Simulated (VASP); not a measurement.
# Ti2Ga (P6_3/mmc) in VASP: further runs, part 2 of 2

VASP 6.6.1.

### Step 3. Single point, r2SCAN (15.00 Å³/atom)

This run uses another cell than the first one, of 15.00 Å³/atom.

POSCAR reads:

```
Ti2Ga
1.0
    4.4171287952      0.0000000000      0.0000000000
   -2.2085643976      3.8253457484      0.0000000000
    0.0000000000      0.0000000000      5.3264906617
Ti Ga
4 2
Direct
    0.3333333333      0.6666666667      0.7500000000
    0.6666666667      0.3333333333      0.2500000000
    0.0000000000      0.0000000000      0.0000000000
    0.0000000000      0.0000000000      0.5000000000
    0.3333333333      0.6666666667      0.2500000000
    0.6666666667      0.3333333333      0.7500000000
```

INCAR.step1 reads:

```
SYSTEM = Ti2Ga
PREC = Accurate ; ENCUT = 520
ISMEAR = 0 ; SIGMA = 0.1
LREAL = .FALSE. ; LASPH = .TRUE.
NELM = 80 ; NBANDS = 46
GGA = PE ; ALGO = Normal
EDIFF = 1E-4 ; LWAVE = .TRUE.
LCHARG = .FALSE.
```

INCAR.step2 reads:

```
SYSTEM = Ti2Ga
PREC = Accurate ; ENCUT = 520
EDIFF = 1E-6 ; ISMEAR = 0
SIGMA = 0.1 ; LREAL = .FALSE.
LASPH = .TRUE. ; NELM = 80
ALGO = Normal ; ISIF = 2
LWAVE = .FALSE. ; LCHARG = .FALSE.
METAGGA = R2SCAN ; LMIXTAU = .TRUE.
NBANDS = 46 ; ISTART = 1
```

KPOINTS reads:

```
regular mesh
0
G
  9 9 8
  0 0 0
```

Potentials or basis: VASP PAW PBE potentials, release 64 (Ti_sv, Ga_d).

On the command line:

```
$ cat potpaw_PBE.64/Ti_sv/POTCAR potpaw_PBE.64/Ga_d/POTCAR > POTCAR
$ cp INCAR.step1 INCAR
$ mpirun -np 1 vasp_std > vasp.out
$ cp INCAR.step2 INCAR
$ mpirun -np 1 vasp_std > vasp.out
```

OUTCAR:

```text
SYSTEM = Ti2Ga
   PREC = Accurate
   ENCUT = 520
   EDIFF = 1E-6
   ISMEAR = 0
   LREAL = .FALSE.
   LASPH = .TRUE.
   NELM = 80
   ISIF = 2
   METAGGA = R2SCAN
   ISTART = 1

 ion  position               nearest neighbor table
   1  0.333  0.667  0.750-   6 2.55   6 2.55   6 2.55   5 2.66   5 2.66   3 2.88   4 2.88   4 2.88
                             3 2.88   4 2.88   3 2.88
   2  0.667  0.333  0.250-   5 2.55   5 2.55   5 2.55   6 2.66   6 2.66   3 2.88   4 2.88   3 2.88
                             4 2.88   3 2.88   4 2.88
   3  0.000  0.000  0.000-   4 2.66   4 2.66   1 2.88   5 2.88   6 2.88   2 2.88   1 2.88   5 2.88
                             2 2.88   6 2.88   2 2.88   6 2.88   1 2.88   5 2.88
   4  0.000  0.000  0.500-   3 2.66   3 2.66   1 2.88   5 2.88   6 2.88   2 2.88   1 2.88   5 2.88
                             2 2.88   6 2.88   2 2.88   6 2.88   1 2.88   5 2.88
   5  0.333  0.667  0.250-   2 2.55   2 2.55   2 2.55   1 2.66   1 2.66   3 2.88   4 2.88   4 2.88
                             3 2.88   4 2.88   3 2.88
   6  0.667  0.333  0.750-   1 2.55   1 2.55   1 2.55   2 2.66   2 2.66   3 2.88   4 2.88   3 2.88
                             4 2.88   3 2.88   4 2.88

  LATTYP: Found a hexagonal cell.
 ALAT       =     4.4171287952
 C/A-ratio  =     1.2058717118
[... 198 lines left out ...]

 k-point     1 :       0.0000    0.0000    0.0000
  band No.  band energies     occupation
      1     -49.9782      2.00000
      2     -49.9329      2.00000
      3     -49.7961      2.00000
      4     -49.7213      2.00000
      5     -25.4673      2.00000
      6     -25.3225      2.00000
[... 1165 lines left out ...]
     45      11.1997      0.00000
     46      11.5341      0.00000

 [... further k-points ...]

------------------------ aborting loop because EDIFF is reached ----------------------------------------

  FORCE on cell =-STRESS in cart. coord.  units (eV):
  Direction    XX          YY          ZZ          XY          YZ          ZX
  --------------------------------------------------------------------------------------
  -------------------------------------------------------------------------------------
  Total        5.3443694      5.3443694      5.3113738      0.0000000      0.0000000      0.0000000
  in kB       95.1382416     95.1382416     94.5508691      0.0000000      0.0000000      0.0000000
  external PRESSURE =      94.9424507 kB  Pullay stress =       0.0000000 kB

 VOLUME and BASIS-vectors are now :
 -----------------------------------------------------------------------------
  energy-cutoff  :      520.00
  volume of cell :       90.00
      direct lattice vectors                 reciprocal lattice vectors
     4.417128795  0.000000000  0.000000000     0.226391406  0.130707139  0.000000000
    -2.208564398  3.825345748  0.000000000     0.000000000  0.261414279  0.000000000
     0.000000000  0.000000000  5.326490662     0.000000000  0.000000000  0.187740872

 POSITION                                       TOTAL-FORCE (eV/Angst)
 -----------------------------------------------------------------------------------
     -0.00000      2.55023      3.99487         0.000000     -0.000000     -0.000000
      2.20856      1.27512      1.33162        -0.000000      0.000000     -0.000000
      0.00000      0.00000      0.00000         0.000000     -0.000000     -0.000000
      0.00000      0.00000      2.66325         0.000000     -0.000000     -0.000000
     -0.00000      2.55023      1.33162        -0.000000      0.000000     -0.000000
      2.20856      1.27512      3.99487         0.000000      0.000000      0.000000
 -----------------------------------------------------------------------------------
    total drift:                               -0.000000     -0.000000     -0.000000

  FREE ENERGIE OF THE ION-ELECTRON SYSTEM (eV)
  ---------------------------------------------------
  free  energy   TOTEN  =       -77.2957230296 eV

  energy  without entropy=      -77.2679716352  energy(sigma->0) =      -77.28184733
```

OUTCAR.step1:

```text
SYSTEM = Ti2Ga
   PREC = Accurate
   ENCUT = 520
   ISMEAR = 0
   LREAL = .FALSE.
   LASPH = .TRUE.
[... 1422 lines left out ...]
      0.00000      0.00000      2.66325         0.000000      0.000000     -0.000000
     -0.00000      2.55023      1.33162        -0.000000      0.000000      0.000000
      2.20856      1.27512      3.99487        -0.000000      0.000000     -0.000000
 -----------------------------------------------------------------------------------
    total drift:                               -0.000000     -0.000000     -0.000000

  FREE ENERGIE OF THE ION-ELECTRON SYSTEM (eV)
  ---------------------------------------------------
  free  energy   TOTEN  =       -39.3428039564 eV

  energy  without entropy=      -39.3106697096  energy(sigma->0) =      -39.32673683
```

OSZICAR.step1:

```text
N       E                     dE             d eps       ncg     rms          rms(c)
DAV:   1     0.895887010707E+03    0.89589E+03   -0.35713E+04  5580   0.256E+03
DAV:   2     0.978668172377E+02   -0.79802E+03   -0.78242E+03  5528   0.683E+02
DAV:   3    -0.274252403857E+02   -0.12529E+03   -0.12181E+03  7346   0.218E+02
DAV:   4    -0.434470997495E+02   -0.16022E+02   -0.15781E+02  8490   0.659E+01
DAV:   5    -0.443506033547E+02   -0.90350E+00   -0.90204E+00  8260   0.137E+01    0.199E+01
DAV:   6    -0.392696365964E+02    0.50810E+01   -0.26420E+01  7334   0.316E+01    0.437E+00
DAV:   7    -0.393163874186E+02   -0.46751E-01   -0.21431E+00  7974   0.997E+00    0.326E+00
DAV:   8    -0.393651184758E+02   -0.48731E-01   -0.46573E-01  7910   0.624E+00    0.247E+00
DAV:   9    -0.393449408374E+02    0.20178E-01   -0.47089E-01  7428   0.520E+00    0.961E-01
DAV:  10    -0.393410735109E+02    0.38673E-02   -0.68286E-02  8024   0.256E+00    0.205E-01
DAV:  11    -0.393426693987E+02   -0.15959E-02   -0.12259E-02  7444   0.719E-01    0.859E-02
DAV:  12    -0.393428156663E+02   -0.14627E-03   -0.69338E-04  6822   0.169E-01    0.315E-02
DAV:  13    -0.393428039564E+02    0.11710E-04   -0.59088E-05  3818   0.704E-02
   1 F= -.39342804E+02 E0= -.39326737E+02  d E =-.321342E-01
```

It took 9.8 min on 1 thread of Intel Xeon Platinum 8488C (Sapphire Rapids), shared host; peak memory 0.36 GiB.

What came out:

```yaml
Free_energy: -77.2957 eV
Pressure: 9.5 GPa
Band_gap_on_the_k_mesh: zero (bands 37 and 38 overlap by 1.06 eV)
```

Caveat: the cell stands under pressure; the PAW data sets were made with another functional, which shifts forces and pressure a little.
